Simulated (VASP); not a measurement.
TiPd, 4 atoms in the cell. It takes space group Pmma (No. 51, orthorhombic). The conventional cell has a = 4.563 Å, b = 2.652 Å, c = 5.035 Å, α = 90.00°, β = 90.00°, γ = 90.00°. Ti (site symmetry mm2) has 6 Pd at 2.48 to 2.73 Å and 4 Ti at 2.65 to 2.68 Å as nearest neighbours. Pd (site symmetry mm2) is surrounded by 6 Ti at 2.48 to 2.73 Å and 2 Pd at 2.65 Å. The cell comes from a database or a generator and needn't be the stable form of this composition. The cell isn't the ideal one: strained and moved within the space group.

| Quantity | Value |
| --- | --- |
| Program | VASP 6.6.1 |
| Task | single point |
| Functional | PBE |
| Potentials or basis | VASP PAW PBE potentials, release 64 (Ti_sv, Pd) |
| Cutoff | 520 eV |
| k mesh | 10 × 16 × 10 |
| Occupations | gaussian, width 0.1 eV |
| Spin | no spin polarisation |
| Dipole correction | no |
| Further INCAR settings | ALGO = Fast; EDIFF = 1e-06; NBANDS = 30 |

Potentials or basis: VASP PAW PBE potentials, release 64 (Ti_sv, Pd).

Run with:

```console
$ cat potpaw_PBE.64/Ti_sv/POTCAR potpaw_PBE.64/Pd/POTCAR > POTCAR
$ mpirun -np 1 vasp_std > vasp.out
```

Hardware: 1 thread of Intel(R) Xeon(R) 6975P-C (Granite Rapids), with other jobs on the host.

**Question.** How long does it take, and how much memory?

**Answer.** Wall time 9.8 min on 1 thread of Intel(R) Xeon(R) 6975P-C (Granite Rapids), with other jobs on the host, peak memory 0.57 GiB. Counts: scf iterations 34, k points 324.
